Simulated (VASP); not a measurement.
**YSi with r2SCAN + rVV10: from relaxation to properties**

How well does r2SCAN + rVV10 reproduce what experiment finds for YSi? The cell is relaxed first, and properties follow on it. The steps: full relaxation (r2SCAN + rVV10), single point with fields (r2SCAN + rVV10), bands along the symmetry lines (r2SCAN + rVV10), total and projected DOS (r2SCAN + rVV10), bands along the symmetry lines (r2SCAN + rVV10 + SOC), field gradients at the nuclei (r2SCAN + rVV10), independent-particle dielectric function (r2SCAN + rVV10), a single point (r2SCAN + rVV10), changed input and relaxing the atoms (r2SCAN + rVV10), changed input. The start is a computed cell from the Materials Project.

Calculated with VASP 6.6.1; r2SCAN with rVV10; plane waves and PAW (Y_sv, Si), in the first sound run; inputs show where later runs differ.

The experiments to compare with:

For YSi, orthorhombic Cmcm (crushed Czochralski single crystal, 300 K), “Fermi surface studies of a non-trivial topological compound YSi” (2021, arxiv:2102.04113) gives, by powder XRD, Rietveld: lattice constant a 4.26 Å; lattice constant b 10.53 Å; lattice constant c 3.83 Å.

## 1. Set-up

Before any relaxation, the start is as follows. It takes space group Cmcm (No. 63, orthorhombic). The conventional cell has a = 4.287 Å, b = 10.568 Å, c = 3.834 Å, α = 90.00°, β = 90.00°, γ = 90.00°. Y has 7 Si at 2.96 to 3.13 Å nearest. Si has 2 Si at 2.49 Å and 7 Y at 2.96 to 3.13 Å nearest. Farther neighbours are not listed.

Coordinates:

```xyz
4
Lattice="2.1433 -5.2838 0.0000 2.1433 5.2838 0.0000 0.0000 0.0000 3.8337" Properties=species:S:1:pos:R:3 pbc="T T T"
Y     2.1433    3.7977    0.9584
Y     2.1433   -3.7977    2.8752
Si    2.1433    0.7981    0.9584
Si    2.1433   -0.7981    2.8752
```

## 2. Full relaxation (r2SCAN + rVV10)

Properties are meant for the cell that this level of theory prefers, so cell and atoms are relaxed first (ISIF = 3) until forces and stress are small; EDIFFG sets the threshold. r2SCAN adds the kinetic-energy density, costs more than a GGA and is run with LASPH. LUSE_VDW switches on a nonlocal correlation term for dispersion.

Input file INCAR:

```
SYSTEM = YSi
PREC = Accurate
ENCUT = 400
EDIFF = 1E-06
NELM = 100
ISMEAR = 0
SIGMA = 0.05
LREAL = .FALSE.
ALGO = Normal
METAGGA = R2SCAN
LUSE_VDW = .TRUE.
IVDW_NL = 2
BPARAM = 11.95
CPARAM = 0.0093
LASPH = .TRUE.
NBANDS = 21
LORBIT = 11
LWAVE = .FALSE.
LCHARG = .FALSE.
KPAR = 4
IBRION = 2
NSW = 60
ISIF = 3
EDIFFG = -0.01
```

Input file POSCAR:

```
YSi
1.0
    2.1432990152     -5.2837738283      0.0000000000
    2.1432990152      5.2837738283      0.0000000000
    0.0000000000      0.0000000000      3.8336549400
Y Si
2 2
Direct
    0.1406278200      0.8593721800      0.2500000000
    0.8593721800      0.1406278200      0.7500000000
    0.4244761200      0.5755238800      0.2500000000
    0.5755238800      0.4244761200      0.7500000000
```

Input file KPOINTS:

```
Automatic mesh
0
Gamma
6 6 6
0 0 0
```

The projector-augmented-wave data sets are Y_sv and Si (PBE family, release 64).

Run with:

```sh
> mpirun -np 4 vasp_std
```

Output:

```text
[banner, memory and clock lines left out]
running    4 mpi-ranks, on    1 nodes
 distrk:  each k-point on    1 cores,    4 groups
 distr:  one band on    1 cores,    1 groups

 POSCAR found type information on POSCAR Y Si
 POSCAR found :  2 types and       4 ions
|                                                                             |
|               ----> ADVICE to this user running VASP <----                  |
|                                                                             |
|     You have switched on vdW-DFT.                                           |
|     This routine was written and supplied by Jiri Klimes. We recommend      |
|     that you carefully read and cite the following publications:            |
|       J. Klimes, D.R. Bowler, A. Michelides                                 |
|          J. Phys.: Cond Matt. 22 022201 (2010)                              |
|       J. Klimes, D.R. Bowler, A. Michelides                                 |
|          Phys. Rev. B. 83, 195131 (2011)                                    |
|     and references therein.                                                 |
|                                                                             |

|                                                                             |
|               ----> ADVICE to this user running VASP <----                  |
|                                                                             |
|     You enforced a specific xc type in the INCAR file but a different       |
|     [... a line on the potential file left out ...]
|     I HOPE YOU KNOW WHAT YOU ARE DOING!                                     |
|                                                                             |

 LDA part: xc-table for (None), standard interpolation
 POSCAR, INCAR and KPOINTS ok, starting setup
 FFT: planning ... GRIDC
 FFT: planning ... GRID_SOFT
 FFT: planning ... GRID
 WAVECAR not read
 entering main loop
       N       E                     dE             d eps       ncg     rms          rms(c)
Total rVV10 correction in eV:      0.5344672    32.7904247
Total rVV10 correction in eV:      0.5344672    32.7904247
Total rVV10 correction in eV:      0.5344672    32.7904247
Total rVV10 correction in eV:      0.5344672    32.7904247
DAV:   1     0.671644290224E+02    0.67164E+02   -0.12904E+04  2184   0.114E+03
DAV:   2    -0.581126372999E+02   -0.12528E+03   -0.12034E+03  2573   0.260E+02
DAV:   3    -0.690731160591E+02   -0.10960E+02   -0.10781E+02  4068   0.475E+01
DAV:   4    -0.694541702398E+02   -0.38105E+00   -0.37796E+00  2836   0.962E+00
DAV:   5    -0.694673766958E+02   -0.13206E-01   -0.13190E-01  3185   0.146E+00    0.413E+01
Total rVV10 correction in eV:      0.5232770    32.7904245
Total rVV10 correction in eV:      0.5232770    32.7904245
Total rVV10 correction in eV:      0.5232770    32.7904245
Total rVV10 correction in eV:      0.5232770    32.7904245
DAV:   6    -0.613378993179E+02    0.81295E+01   -0.52895E+00  3109   0.127E+01    0.268E+01
Total rVV10 correction in eV:      0.5191818    32.7904245
Total rVV10 correction in eV:      0.5191818    32.7904245
Total rVV10 correction in eV:      0.5191818    32.7904245
Total rVV10 correction in eV:      0.5191818    32.7904245
DAV:   7    -0.613128795559E+02    0.25020E-01   -0.31546E+00  2642   0.898E+00    0.686E+00
Total rVV10 correction in eV:      0.5190403    32.7904245
Total rVV10 correction in eV:      0.5190403    32.7904245
Total rVV10 correction in eV:      0.5190403    32.7904245
Total rVV10 correction in eV:      0.5190403    32.7904245
DAV:   8    -0.612334292942E+02    0.79450E-01   -0.42086E-01  2811   0.291E+00    0.182E+00
Total rVV10 correction in eV:      0.5194464    32.7904245
Total rVV10 correction in eV:      0.5194464    32.7904245
Total rVV10 correction in eV:      0.5194464    32.7904245
Total rVV10 correction in eV:      0.5194464    32.7904245
DAV:   9    -0.612158838862E+02    0.17545E-01   -0.11690E-01  2635   0.167E+00    0.479E-01
Total rVV10 correction in eV:      0.5195026    32.7904245
Total rVV10 correction in eV:      0.5195026    32.7904245
Total rVV10 correction in eV:      0.5195026    32.7904245
Total rVV10 correction in eV:      0.5195026    32.7904245
DAV:  10    -0.612158225555E+02    0.61331E-04   -0.46313E-03  2810   0.419E-01    0.130E-01
Total rVV10 correction in eV:      0.5194894    32.7904245
Total rVV10 correction in eV:      0.5194894    32.7904245
Total rVV10 correction in eV:      0.5194894    32.7904245
Total rVV10 correction in eV:      0.5194894    32.7904245
DAV:  11    -0.612158777866E+02   -0.55231E-04   -0.24153E-04  3425   0.994E-02    0.286E-02
Total rVV10 correction in eV:      0.5194969    32.7904245
Total rVV10 correction in eV:      0.5194969    32.7904245
Total rVV10 correction in eV:      0.5194969    32.7904245
Total rVV10 correction in eV:      0.5194969    32.7904245
DAV:  12    -0.612158883690E+02   -0.10582E-04   -0.15598E-05  2805   0.301E-02    0.110E-02
Total rVV10 correction in eV:      0.5195129    32.7904245
Total rVV10 correction in eV:      0.5195129    32.7904245
Total rVV10 correction in eV:      0.5195129    32.7904245
Total rVV10 correction in eV:      0.5195129    32.7904245
DAV:  13    -0.612158901803E+02   -0.18113E-05   -0.28827E-06  2192   0.125E-02    0.476E-03
Total rVV10 correction in eV:      0.5195259    32.7904245
Total rVV10 correction in eV:      0.5195259    32.7904245
Total rVV10 correction in eV:      0.5195259    32.7904245
Total rVV10 correction in eV:      0.5195259    32.7904245
DAV:  14    -0.612158901078E+02    0.72462E-07   -0.50048E-07  1747   0.558E-03
Total rVV10 correction in eV:      0.5195268    32.7904245
Total rVV10 correction in eV:      0.5195268    32.7904245
Total rVV10 correction in eV:      0.5195268    32.7904245
Total rVV10 correction in eV:      0.5195268    32.7904245
Total rVV10 correction in eV:      0.5195255    32.7904245
Total rVV10 correction in eV:      0.5195255    32.7904245
Total rVV10 correction in eV:      0.5195255    32.7904245
Total rVV10 correction in eV:      0.5195255    32.7904245
   1 F= -.61215890E+02 E0= -.61212952E+02  d E =-.612159E+02
 curvature:   0.00 expect dE= 0.000E+00 dE for cont linesearch  0.000E+00
 trial: gam= 0.00000 g(F)=  0.346E-03 g(S)=  0.712E-02 ort = 0.000E+00 (trialstep = 0.100E+01)
 search vector abs. value=  0.747E-02
 bond charge predicted
       N       E                     dE             d eps       ncg     rms          rms(c)
Total rVV10 correction in eV:      0.5195835    32.7904245
Total rVV10 correction in eV:      0.5195835    32.7904245
Total rVV10 correction in eV:      0.5195835    32.7904245
Total rVV10 correction in eV:      0.5195835    32.7904245
DAV:   1    -0.612325111855E+02   -0.16621E-01   -0.62194E-01  2327   0.544E+00    0.147E+00
Total rVV10 correction in eV:      0.5177012    32.7904246
Total rVV10 correction in eV:      0.5177012    32.7904246
Total rVV10 correction in eV:      0.5177012    32.7904246
Total rVV10 correction in eV:      0.5177012    32.7904246
DAV:   2    -0.612238876877E+02    0.86235E-02   -0.58931E-02  2865   0.145E+00    0.574E-01
Total rVV10 correction in eV:      0.5167681    32.7904246
Total rVV10 correction in eV:      0.5167681    32.7904246
Total rVV10 correction in eV:      0.5167681    32.7904246
Total rVV10 correction in eV:      0.5167681    32.7904246
DAV:   3    -0.612186294999E+02    0.52582E-02   -0.12166E-02  3321   0.640E-01    0.291E-01
Total rVV10 correction in eV:      0.5162570    32.7904246
Total rVV10 correction in eV:      0.5162570    32.7904246
Total rVV10 correction in eV:      0.5162570    32.7904246
Total rVV10 correction in eV:      0.5162570    32.7904246
DAV:   4    -0.612182149036E+02    0.41460E-03   -0.56358E-03  3826   0.357E-01    0.291E-01
Total rVV10 correction in eV:      0.5162411    32.7904246
Total rVV10 correction in eV:      0.5162411    32.7904246
Total rVV10 correction in eV:      0.5162411    32.7904246
Total rVV10 correction in eV:      0.5162411    32.7904246
DAV:   5    -0.612184081614E+02   -0.19326E-03   -0.22840E-04  2670   0.915E-02    0.161E-01
Total rVV10 correction in eV:      0.5161711    32.7904246
Total rVV10 correction in eV:      0.5161711    32.7904246
Total rVV10 correction in eV:      0.5161711    32.7904246
Total rVV10 correction in eV:      0.5161711    32.7904246
DAV:   6    -0.612185379469E+02   -0.12979E-03   -0.28003E-04  3516   0.630E-02    0.278E-02
Total rVV10 correction in eV:      0.5161845    32.7904246
Total rVV10 correction in eV:      0.5161845    32.7904246
Total rVV10 correction in eV:      0.5161845    32.7904246
Total rVV10 correction in eV:      0.5161845    32.7904246
DAV:   7    -0.612185426774E+02   -0.47305E-05   -0.86424E-06  2595   0.190E-02    0.178E-02
Total rVV10 correction in eV:      0.5161732    32.7904246
Total rVV10 correction in eV:      0.5161732    32.7904246
Total rVV10 correction in eV:      0.5161732    32.7904246
Total rVV10 correction in eV:      0.5161732    32.7904246
DAV:   8    -0.612185473667E+02   -0.46894E-05   -0.10084E-06  1881   0.680E-03    0.119E-02
Total rVV10 correction in eV:      0.5161702    32.7904246
Total rVV10 correction in eV:      0.5161702    32.7904246
Total rVV10 correction in eV:      0.5161702    32.7904246
Total rVV10 correction in eV:      0.5161702    32.7904246
DAV:   9    -0.612185476900E+02   -0.32323E-06   -0.10245E-06  1680   0.494E-03
Total rVV10 correction in eV:      0.5161739    32.7904246
Total rVV10 correction in eV:      0.5161739    32.7904246
Total rVV10 correction in eV:      0.5161739    32.7904246
Total rVV10 correction in eV:      0.5161739    32.7904246
Total rVV10 correction in eV:      0.5161721    32.7904246
Total rVV10 correction in eV:      0.5161721    32.7904246
Total rVV10 correction in eV:      0.5161721    32.7904246
Total rVV10 correction in eV:      0.5161721    32.7904246
   2 F= -.61218548E+02 E0= -.61215887E+02  d E =-.265758E-02
[...]
3 F= -.61218809E+02 E0= -.61216088E+02  d E =-.291861E-02
[...]
4 F= -.61219287E+02 E0= -.61216683E+02  d E =-.478338E-03
[...]
5 F= -.61219288E+02 E0= -.61216677E+02  d E =-.479046E-03
 curvature:  -0.52 expect dE=-0.483E-04 dE for cont linesearch -0.228E-07
 trial: gam= 0.06650 g(F)=  0.153E-04 g(S)=  0.776E-04 ort = 0.738E-05 (trialstep = 0.944E+00)
 search vector abs. value=  0.994E-04
 bond charge predicted
       N       E                     dE             d eps       ncg     rms          rms(c)
Total rVV10 correction in eV:      0.5177521    32.7904246
Total rVV10 correction in eV:      0.5177521    32.7904246
Total rVV10 correction in eV:      0.5177521    32.7904246
Total rVV10 correction in eV:      0.5177521    32.7904246
DAV:   1    -0.612193999732E+02   -0.11207E-03   -0.62332E-03  2204   0.542E-01    0.998E-02
Total rVV10 correction in eV:      0.5177336    32.7904246
Total rVV10 correction in eV:      0.5177336    32.7904246
Total rVV10 correction in eV:      0.5177336    32.7904246
Total rVV10 correction in eV:      0.5177336    32.7904246
DAV:   2    -0.612193545640E+02    0.45409E-04   -0.29602E-04  2695   0.107E-01    0.384E-02
Total rVV10 correction in eV:      0.5177158    32.7904246
Total rVV10 correction in eV:      0.5177158    32.7904246
Total rVV10 correction in eV:      0.5177158    32.7904246
Total rVV10 correction in eV:      0.5177158    32.7904246
DAV:   3    -0.612193347750E+02    0.19789E-04   -0.38822E-05  2784   0.467E-02    0.125E-02
Total rVV10 correction in eV:      0.5177087    32.7904246
Total rVV10 correction in eV:      0.5177087    32.7904246
Total rVV10 correction in eV:      0.5177087    32.7904246
Total rVV10 correction in eV:      0.5177087    32.7904246
DAV:   4    -0.612193346330E+02    0.14204E-06   -0.65856E-06  2740   0.183E-02
Total rVV10 correction in eV:      0.5177081    32.7904246
Total rVV10 correction in eV:      0.5177081    32.7904246
Total rVV10 correction in eV:      0.5177081    32.7904246
Total rVV10 correction in eV:      0.5177081    32.7904246
Total rVV10 correction in eV:      0.5177084    32.7904246
Total rVV10 correction in eV:      0.5177084    32.7904246
Total rVV10 correction in eV:      0.5177084    32.7904246
Total rVV10 correction in eV:      0.5177084    32.7904246
   6 F= -.61219335E+02 E0= -.61216743E+02  d E =-.468716E-04
 trial-energy change:   -0.000047  1 .order   -0.000045   -0.000088   -0.000003
 step:   0.9752(harm=  0.9752)  dis= 0.00051  next Energy=   -61.219333 (dE=-0.455E-04)
 reached required accuracy - stopping structural energy minimisation
```

It took 12 min on 4 MPI ranks of AMD EPYC 7R43, shared host; peak memory 1.6 GiB.

Lines that name or quote the potential files are left out of all logs, and their timing lines are given in words.

From OUTCAR (step 2):

```text
ion  position               nearest neighbor table
   1  0.141  0.859  0.250-   4 2.96   4 2.96   4 2.96   4 2.96   3 3.00   3 3.13   3 3.13   2 3.54
                             2 3.54   2 3.69   2 3.69   2 3.69   2 3.69
   2  0.859  0.141  0.750-   3 2.96   3 2.96   3 2.96   3 2.96   4 3.00   4 3.13   4 3.13   1 3.54
                             1 3.54   1 3.69   1 3.69   1 3.69   1 3.69
   3  0.424  0.576  0.250-   4 2.49   4 2.49   2 2.96   2 2.96   2 2.96   2 2.96   1 3.00   1 3.13
                             1 3.13
   4  0.576  0.424  0.750-   3 2.49   3 2.49   1 2.96   1 2.96   1 2.96   1 2.96   2 3.00   2 3.13
                             2 3.13

  LATTYP: Found a base centered orthorhombic cell.
 ALAT       =     4.2865980304
 B/A-ratio  =     2.4652527673
 C/A-ratio  =     0.8943350678

 Subroutine GETGRP returns: Found  8 space group operations
 (whereof  4 operations were pure point group operations)

The static configuration has the point symmetry C_2h.
 The point group associated with its full space group is D_2h.

 Found     52 irreducible k-points:

   k-points           NKPTS =     52   k-points in BZ     NKDIM =     52   number of bands    NBANDS=     21

   dimension x,y,z NGX =    40 NGY =   40 NGZ =   28
   dimension x,y,z NGXF=    80 NGYF=   80 NGZF=   56

   ENCUT  =  400.0 eV  29.40 Ry    5.42 a.u.   9.30  9.30  6.25*2*pi/ulx,y,z

   NELECT =      30.0000    total number of electrons

 k-points in reciprocal lattice and weights: Automatic mesh
   0.00000000  0.00000000  0.00000000       0.005
   0.16666667  0.00000000  0.00000000       0.019
   0.33333333  0.00000000  0.00000000       0.019
   0.50000000 -0.00000000  0.00000000       0.009
   0.16666667  0.16666667  0.00000000       0.009
   0.33333333  0.16666667  0.00000000       0.019
   0.50000000  0.16666667  0.00000000       0.019
  -0.33333333  0.16666667  0.00000000       0.019
  -0.16666667  0.16666667  0.00000000       0.009
[...]
-0.33333333  0.33333333  0.50000000       0.009
   0.50000000  0.50000000  0.50000000       0.005

 average (electrostatic) potential at core
       1 -38.8194       2 -38.8194       3 -86.3602       4 -86.3602

 E-fermi :   5.6273

 k-point     1 :       0.0000    0.0000    0.0000
  band No.  band energies     occupation
    ...
     10      -0.7104      2.00000
     11       2.6278      2.00000
     12       3.0773      2.00000
     13       3.7234      2.00000
     14       4.2988      2.00000
     15       5.9244      0.00000
     16       6.4244      0.00000
     17       7.5654      0.00000
     18       8.3766      0.00000
     19       8.4809      0.00000
    ...

 k-point     2 :       0.1667    0.0000    0.0000
  band No.  band energies     occupation
    ...
     10      -0.5585      2.00000
     11       1.7772      2.00000
     12       3.5595      2.00000
     13       3.6219      2.00000
     14       4.2165      2.00000
     15       5.9606      0.00000
     16       6.4783      0.00000
     17       7.0219      0.00000
     18       7.3881      0.00000
     19       8.4351      0.00000
    ...

 k-point     3 :       0.3333    0.0000    0.0000
  band No.  band energies     occupation
    ...
     10      -0.2584      2.00000
     11       1.2214      2.00000
     12       3.1622      2.00000
     13       3.2124      2.00000
     14       3.8865      2.00000
     15       6.3427      0.00000
     16       6.3625      0.00000
     17       7.0206      0.00000
     18       7.5017      0.00000
     19       7.8936      0.00000
    ...

  Total        0.0000829     -0.0045906      0.0018560      0.0000000      0.0000000      0.0000000
  in kB        0.0015390     -0.0851715      0.0344357      0.0000000      0.0000000      0.0000000
  external PRESSURE =      -0.0163989 kB  Pullay stress =       0.0000000 kB

  energy-cutoff  :      400.00
  volume of cell :       86.35
      direct lattice vectors                 reciprocal lattice vectors
     2.130080125 -5.261615420  0.000000000     0.234732954 -0.095027850  0.000000000
     2.130080125  5.261615420 -0.000000000     0.234732954  0.095027850 -0.000000000
     0.000000000  0.000000000  3.852451521     0.000000000  0.000000000  0.259574973

 POSITION                                       TOTAL-FORCE (eV/Angst)
 -----------------------------------------------------------------------------------
      2.13008      3.78550      0.96311         0.000000      0.003508     -0.000000
      2.13008     -3.78550      2.88934         0.000000     -0.003508      0.000000
      2.13008      0.79480      0.96311         0.000000      0.003176     -0.000000
      2.13008     -0.79480      2.88934         0.000000     -0.003176      0.000000
 -----------------------------------------------------------------------------------
    total drift:                               -0.000000     -0.000000     -0.000000

  FREE ENERGIE OF THE ION-ELECTRON SYSTEM (eV)
  ---------------------------------------------------
  free  energy   TOTEN  =       -61.2193346330 eV

  energy  without entropy=      -61.2141518512  energy(sigma->0) =      -61.21674324

 reached required accuracy - stopping structural energy minimisation

 total charge
# of ion       s       p       d       f       tot
--------------------------------------------------
    1        2.172   6.380   1.023   0.028   9.604
    2        2.172   6.380   1.023   0.028   9.604
    3        0.755   0.933   0.000   0.000   1.688
    4        0.755   0.933   0.000   0.000   1.688
--------------------------------------------------
tot          5.854  14.626   2.045   0.057  22.582

[... 3 further parts left out ...]
```

CONTCAR:

```
YSi
   1.00000000000000
     2.1300801254831265   -5.2616154199629745    0.0000000000000000
     2.1300801254831265    5.2616154199629745   -0.0000000000000000
     0.0000000000000000    0.0000000000000000    3.8524515208938444
  Y               Si
     2     2
Direct
     0.1402724737883378    0.8597275262116622    0.2500000000000000
     0.8597275262116622    0.1402724737883378    0.7500000000000000
     0.4244722321592733    0.5755277678407268    0.2500000000000000
     0.5755277678407268    0.4244722321592733    0.7500000000000000
```

The k-mesh is coarse for a metal. The PAW data sets were made with PBE, which is usual practice but a small mismatch for other functionals. The run keeps the 8 symmetry operations of its start, so it cannot find a distortion of lower symmetry.

(Part 1 of 7 ends here.)

[Lines on the potential files, build, host, timing and source positions are cut from VASP's logs without a mark.]

[Logs are printed without paths, hosts, clocks, repeated set-up lines and the standing remarks that a program may print on its own settings, such as how far it seeks lower states.]

[Hosts, paths, dates, database ids (printed as entryN), source tags and the programs' standing remarks are cut or masked in the printed files.]

[A measured line is paired with the nearest computed mode of its activity, which favours agreement.]

[In band tables of VASP the shares of atoms and orbitals are scaled to a sum of 1 inside the atoms' spheres.]
